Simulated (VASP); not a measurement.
# Which native defect does GaS form most easily?, part 13 of 17

Aim: formation energies of the vacancies and antisites of GaS, in the two limits of its composition. The start is a cell from a database of measured crystal structures.

VASP 6.6.1, plane waves and PAW; the level of theory is named at each step.

So far, formation energy of the neutral defect (eV): step 13 (energies of this defect, 31 atoms, defect vacancy, element …) 3.34; step 17 (Ga16S15, element S, defect S vacancy) 2.73.

### 18. The defect cell, 32 atoms, charge 0, defect Ga on the S site

This step: PBE, spin-polarised, with small moments to start from; plane waves and PAW (Ga, S) (VASP 6.6.1).

System of this step: Ga17S15. The cell holds 32 atoms: 17 Ga and 15 S. Cell: a = 7.286 Å, b = 7.286 Å, c = 17.038 Å, α = 90.0°, β = 90.0°, γ = 120.0°. It derives from GaS. Nearest the centre at fractional (0.333, 0.167, 0.387): Ga17 at 0.07 Å, Ga6 at 2.39 Å, Ga7 at 2.39 Å, Ga5 at 2.44 Å, S19 at 3.64 Å, S18 at 3.64 Å, S20 at 3.64 Å, Ga13 at 4.14 Å.

Contents of INCAR:

```
SYSTEM = Ga17S15
PREC = Normal
ENCUT = 300
EDIFF = 1E-05
NELM = 120
ISMEAR = 0
SIGMA = 0.05
LREAL = Auto
ALGO = Fast
GGA = PE
ISPIN = 2
MAGMOM = 0 0 0 0 0.6 0.6 0.6 0 0 0 0 0 0 0 0 0 0.6 0 0 0 0 0 0 0 0 0 0 0 0 0 0 0
LORBIT = 11
LWAVE = True
LCHARG = .TRUE.
NCORE = 8
IBRION = 2
NSW = 50
ISIF = 2
EDIFFG = -0.03
POTIM = 0.4
MAXMIX = 40
ISYM = 0
```

Contents of POSCAR:

```
Ga17S15
1.0
    7.2862163590      0.0000000000      0.0000000000
   -3.6431081796      6.3100484646      0.0000000000
    0.0000000000      0.0000000000     17.0378239567
Ga S
17 15
Direct
    0.3333333300      0.1666666700      0.8226865200
    0.3333333300      0.6666666700      0.8226865200
    0.8333333300      0.1666666700      0.8226865200
    0.8333333300      0.6666666700      0.8226865200
    0.1565735700      0.3322931300      0.3204927400
    0.1623578600      0.8307457500      0.3221295900
    0.6708397200      0.3382897800      0.3224602000
    0.6666666700      0.8333333300      0.3226865200
    0.3333333300      0.1666666700      0.6773134800
    0.3333333300      0.6666666700      0.6773134800
    0.8333333300      0.1666666700      0.6773134800
    0.8333333300      0.6666666700      0.6773134800
    0.1666666700      0.3333333300      0.1773134800
    0.1666666700      0.8333333300      0.1773134800
    0.6666666700      0.3333333300      0.1773134800
    0.6666666700      0.8333333300      0.1773134800
    0.3438775300      0.1729190900      0.3873263900
    0.3333333300      0.6666666700      0.3866971200
    0.8333333300      0.1666666700      0.3866971200
    0.8333333300      0.6666666700      0.3866971200
    0.1666666700      0.3333333300      0.8866971200
    0.1666666700      0.8333333300      0.8866971200
    0.6666666700      0.3333333300      0.8866971200
    0.6666666700      0.8333333300      0.8866971200
    0.3333333300      0.1666666700      0.1133028800
    0.3333333300      0.6666666700      0.1133028800
    0.8333333300      0.1666666700      0.1133028800
    0.8333333300      0.6666666700      0.1133028800
    0.1666666700      0.3333333300      0.6133028800
    0.1666666700      0.8333333300      0.6133028800
    0.6666666700      0.3333333300      0.6133028800
    0.6666666700      0.8333333300      0.6133028800
```

Contents of KPOINTS:

```
Automatic mesh
0
Gamma
2 2 1
0 0 0
```

PAW data sets: Ga and S (PBE family, release 64).

Started as:

```
mpirun -np 8 vasp_std
```

Output:

```text
[... set-up lines as in an earlier step ...]
 entering main loop
       N       E                     dE             d eps       ncg     rms          rms(c)
DAV:   1     0.580806351334E+03    0.58081E+03   -0.40118E+04  1440   0.849E+02
DAV:   2    -0.643149666142E+02   -0.64512E+03   -0.61918E+03  1760   0.184E+02
DAV:   3    -0.129899279097E+03   -0.65584E+02   -0.64768E+02  1704   0.630E+01
DAV:   4    -0.132106847813E+03   -0.22076E+01   -0.21929E+01  1792   0.125E+01
[...]
RMM:  15    -0.128046055850E+03   -0.14198E-03   -0.40560E-04  1446   0.398E-02    0.238E-02
RMM:  16    -0.128046069317E+03   -0.13468E-04   -0.10086E-04  1267   0.203E-02    0.129E-02
RMM:  17    -0.128046075970E+03   -0.66530E-05   -0.32937E-05  1020   0.125E-02
   1 F= -.12804608E+03 E0= -.12804449E+03  d E =-.128046E+03  mag=     0.4980
[... from here on, the cycles between the ionic steps are left out ...]
   2 F= -.12810455E+03 E0= -.12810048E+03  d E =-.584764E-01  mag=     0.5039
   3 F= -.12812471E+03 E0= -.12811817E+03  d E =-.786384E-01  mag=     0.5058
   5 F= -.12816672E+03 E0= -.12816200E+03  d E =-.420054E-01  mag=     0.4988
   7 F= -.12816839E+03 E0= -.12816380E+03  d E =-.436788E-01  mag=     0.4996
   9 F= -.12817899E+03 E0= -.12817417E+03  d E =-.105953E-01  mag=     0.5015
  11 F= -.12818493E+03 E0= -.12818013E+03  d E =-.544572E-02  mag=     0.4976
  13 F= -.12818614E+03 E0= -.12818144E+03  d E =-.665677E-02  mag=     0.5014
  15 F= -.12818754E+03 E0= -.12818283E+03  d E =-.139929E-02  mag=     0.5009
  17 F= -.12818831E+03 E0= -.12818355E+03  d E =-.769963E-03  mag=     0.4996
  19 F= -.12818919E+03 E0= -.12818438E+03  d E =-.773393E-03  mag=     0.5008
  21 F= -.12818967E+03 E0= -.12818485E+03  d E =-.125242E-02  mag=     0.5003
  23 F= -.12819116E+03 E0= -.12818634E+03  d E =-.148946E-02  mag=     0.4981
  25 F= -.12819137E+03 E0= -.12818655E+03  d E =-.169840E-02  mag=     0.4987
  27 F= -.12819263E+03 E0= -.12818781E+03  d E =-.126478E-02  mag=     0.5004
  28 F= -.12819319E+03 E0= -.12818836E+03  d E =-.557537E-03  mag=     0.5020
 trial-energy change:   -0.000558  1 .order   -0.000308   -0.000467   -0.000148
 step:   1.6100(harm=  2.1900)  dis= 0.00273  next Energy=  -128.193196 (dE=-0.563E-03)
 reached required accuracy - stopping structural energy minimisation
 writing wavefunctions
```

Elapsed: 4.2 min, on 8 MPI ranks of Intel Xeon Platinum 8259CL at 2.50GHz (Skylake/Cascade Lake), shared host; peak memory 1.2 GiB.

From OUTCAR (step 18):

```text
  Total        4.3986500      4.4034230      0.1026249      0.0310235     -0.0191268     -0.0589105
  in kB        8.9966557      9.0064180      0.2099009      0.0634531     -0.0391205     -0.1204909
  external PRESSURE =       6.0709916 kB  Pullay stress =       0.0000000 kB

 POSITION                                       TOTAL-FORCE (eV/Angst)
 -----------------------------------------------------------------------------------
      1.82197      1.05192     14.01296         0.000217      0.000156     -0.003651
     -0.00309      4.20488     14.00186         0.002749      0.001484     -0.002193
      5.46511      1.05594     14.00164         0.001011     -0.003508     -0.001370
      3.64696      4.20494     14.00165        -0.002584      0.002421     -0.000983
     -0.13242      2.18823      5.49040         0.001140     -0.014561      0.001808
     -1.82454      5.10615      5.48780         0.007789      0.006427      0.001932
      3.77799      2.18321      5.49424        -0.000224      0.003672      0.002017
      1.82197      5.26313      5.52595        -0.001360     -0.000363      0.020450
      1.82190      1.05177     11.53925         0.000146      0.000060     -0.003011
     -0.00090      4.20610     11.52599        -0.001745     -0.001407     -0.004687
      5.46512      1.05332     11.52571         0.001106      0.002422     -0.002963
      3.64470      4.20598     11.52574         0.002593     -0.000157     -0.002378
     -0.05203      2.13348      3.01352         0.005642     -0.006134     -0.004396
     -1.82598      5.20209      3.01069        -0.002576      0.007162     -0.002438
[...]
-----------------------------------------------------------------------------------
    total drift:                               -0.016466     -0.009185      0.058356

  FREE ENERGIE OF THE ION-ELECTRON SYSTEM (eV)
  ---------------------------------------------------
  free  energy   TOTEN  =      -128.1931898046 eV

  energy  without entropy=     -128.1835370134  energy(sigma->0) =     -128.18836341

 magnetization (x)
# of ion       s       p       d       tot
------------------------------------------
    1       -0.000  -0.000  -0.000  -0.000
    2       -0.000  -0.000   0.000  -0.000
    3       -0.000  -0.000   0.000  -0.000
    4       -0.000  -0.000   0.000  -0.000
    5        0.003   0.039   0.005   0.047
    6        0.003   0.039   0.005   0.047
    7        0.003   0.038   0.005   0.046
    8       -0.001  -0.001  -0.000  -0.002
    9       -0.000  -0.000  -0.000  -0.000
   10       -0.000  -0.000   0.000  -0.000
   11       -0.000  -0.000   0.000  -0.000
   12       -0.000  -0.000   0.000  -0.000
   13        0.006   0.004   0.000   0.010
[...]
--------------------------------------------------
tot          0.030   0.346   0.021   0.397

[... 3 parts as in an earlier step ...]

[... 1 further part left out ...]
[key lines of the parts left out:]
E-fermi :   2.6432
```

The run ended after 28 ionic steps, 0.147 eV below its first step, once the forces on the free atoms met EDIFFG = -0.03.

The 3 first neighbours (Ga) lie 2.37 Å from the site in the perfect crystal and 2.50 Å on average from the atom on it after the relaxation (+5.5 %).

Levels at the Fermi energy are partly filled: the carrier is shared among close levels or spread over a band.

### 19. Partial density of one level, charge 0, defect Ga on the S site

A level inside the host's gap should belong to the defect; its partial density shows whether it is localised there.

Contents of INCAR:

```
SYSTEM = Ga17S15
PREC = Normal
ENCUT = 300
EDIFF = 1E-05
NELM = 120
ISMEAR = 0
SIGMA = 0.05
LREAL = Auto
ALGO = Fast
GGA = PE
ISPIN = 2
MAGMOM = 0 0 0 0 0.6 0.6 0.6 0 0 0 0 0 0 0 0 0 0.6 0 0 0 0 0 0 0 0 0 0 0 0 0 0 0
LWAVE = .FALSE.
LCHARG = .FALSE.
ISYM = 0
ISTART = 1
LPARD = .TRUE.
IBAND = 70
KPUSE = 1
LSEPB = .FALSE.
LSEPK = .FALSE.
NBANDS = 88
```

Contents of POSCAR:

```
Ga17S15
1.0
    7.2862163590      0.0000000000      0.0000000000
   -3.6431081796      6.3100484646      0.0000000000
    0.0000000000      0.0000000000     17.0378239567
Ga S
17 15
Direct
    0.3334089417      0.1667047430      0.8224620132
    0.3327645338      0.6663780652      0.8218102505
    0.8337323898      0.1673428294      0.8217972038
    0.8337222815      0.6663882673      0.8217977357
    0.1552177302      0.3467848188      0.3222477298
    0.1541944078      0.8092089103      0.3220953028
    0.6915066528      0.3459899878      0.3224733094
    0.6671013471      0.8340878168      0.3243339931
    0.3333889993      0.1666825123      0.6772722794
    0.3331622719      0.6665711960      0.6764941873
    0.8335257939      0.1669266610      0.6764777249
    0.8334947893      0.6665531291      0.6764793853
    0.1619130275      0.3381088830      0.1768725023
    0.1615999602      0.8244138644      0.1767064347
    0.6753095954      0.3381099041      0.1769927016
    0.6659565082      0.8335408948      0.1780735912
    0.3335357340      0.1670127592      0.3849507392
    0.3363357235      0.6689851689      0.3907638303
    0.8329638186      0.1648264754      0.3908801359
    0.8323162215      0.6686448158      0.3908570576
    0.1666404911      0.3334315281      0.8858940448
    0.1666381088      0.8332104035      0.8858921364
    0.6669128598      0.3334489213      0.8858849499
    0.6667077246      0.8333647635      0.8850560977
    0.3330368917      0.1669303257      0.1185140109
    0.3367865450      0.6687224839      0.1112752197
    0.8309654180      0.1629400967      0.1114759906
    0.8305781594      0.6688792113      0.1113655072
    0.1672489672      0.3328466623      0.6125216273
    0.1672165359      0.8343590279      0.6125323239
    0.6657060841      0.3328353247      0.6125288173
    0.6667268263      0.8333506386      0.6128734064
```

KPOINTS is that of step 18.

The run starts from files that an earlier step left in the folder.

Started as:

```
mpirun -np 8 vasp_std
```

Output:

```text
[banner, memory and clock lines left out]
running    8 mpi-ranks, on    1 nodes
 distrk:  each k-point on    8 cores,    1 groups
 distr:  one band on    1 cores,    8 groups

 POSCAR found type information on POSCAR GaS
 POSCAR found :  2 types and      32 ions
|                                                                             |
|           W    W    AA    RRRRR   N    N  II  N    N   GGGG   !!!           |
|           W    W   A  A   R    R  NN   N  II  NN   N  G    G  !!!           |
|           W    W  A    A  R    R  N N  N  II  N N  N  G       !!!           |
|           W WW W  AAAAAA  RRRRR   N  N N  II  N  N N  G  GGG   !            |
|           WW  WW  A    A  R   R   N   NN  II  N   NN  G    G                |
|           W    W  A    A  R    R  N    N  II  N    N   GGGG   !!!           |
|                                                                             |
|     For optimal performance we recommend to set                             |
|       NCORE = 2 up to number-of-cores-per-socket                            |
|     NCORE specifies how many cores store one orbital (NPAR=cpu/NCORE).      |
|     This setting can greatly improve the performance of VASP for DFT.       |
|     The default, NCORE=1 might be grossly inefficient on modern             |
|     multi-core architectures or massively parallel machines. Do your        |
|     Unfortunately you need to use the default for GW and RPA                |
|     calculations (for HF NCORE is supported but not extensively tested      |
|     yet).                                                                   |
|                                                                             |

 LDA part: xc-table for (Slater+PW92), standard interpolation
 found WAVECAR, reading the header
 POSCAR, INCAR and KPOINTS ok, starting setup
 FFT: planning ... GRIDC
 FFT: planning ... GRID_SOFT
 FFT: planning ... GRID
 reading WAVECAR
 the WAVECAR file was read successfully
Calculating partial charge density.
NBMOD not found, set to   1
Use   1 KPOINTS:           1

*****************************************************
* Parameters from pardens
*****************************************************

NBMOD is set to   1
Selected bands:    70
Selected     1 kpoints to calculate charge density.
Selected k-points:     1
Calculating partial charge density only with a part of the kpoint set.
This may change the weights of the k-points.
So I hope you know, what you are doing.
k-point no.    1; bands inside the range    1
  70
Finished calculating partial charge density.
VASP will stop now.
```

Run time: 4.2 s. Hardware: 8 MPI ranks; 29 s of CPU time.

Parts of OUTCAR (step 19):

```text
   NELECT =     141.0000    total number of electrons

[... 5 parts as in an earlier step ...]

[... 2 further parts left out ...]
```

Partial charge density in the ac plane at fractional y = 0.167, through the centre, with atoms of Ga and S within 0.45 Å of it. It is the smooth field of the valence electrons, not physical close to the nuclei.

Ten even steps from '_' (0.00 Å⁻³) to '@' (0.14 Å⁻³), each cell a mean:
```
________________________________________
________________________________________
________________________________________
________________________________________
________________________________________
________________________________________
________________________________________
________________________________________
________________________________________
________________________________________
________________________________________
________________________________________
______..::--====--::..__________________
______::==%%@@@@##==..__________________
________..::____::..____________________
__________..____________________....____
____....::::::::::::....________________
________............____________________
________________________________________
________________________________________
__________......________________....____
________________________________________
________________________________________
________________________________________
```
Columns run along a (7.3 Å), rows up along c (17.0 Å). Atoms in or near the plane, at fractional coordinates: Ga at (0.33, 0.82), Ga at (0.83, 0.82), Ga at (0.33, 0.68), Ga at (0.83, 0.68), Ga at (0.33, 0.38), S at (0.83, 0.39), S at (0.33, 0.12), S at (0.83, 0.11).

[end of part 13 of 17]

[Lines on the potential files, build, host, timing and source positions are cut from VASP's logs without a mark.]

[Logs are printed without paths, hosts, clocks, repeated set-up lines and the standing remarks that a program may print on its own settings, such as how far it seeks lower states.]

[Hosts, paths, dates, database ids (printed as entryN), source tags and the programs' standing remarks are cut or masked in the printed files.]

[In band tables of VASP the shares of atoms and orbitals are scaled to a sum of 1 inside the atoms' spheres.]

[Runs that stopped without an error message from VASP are left out.]
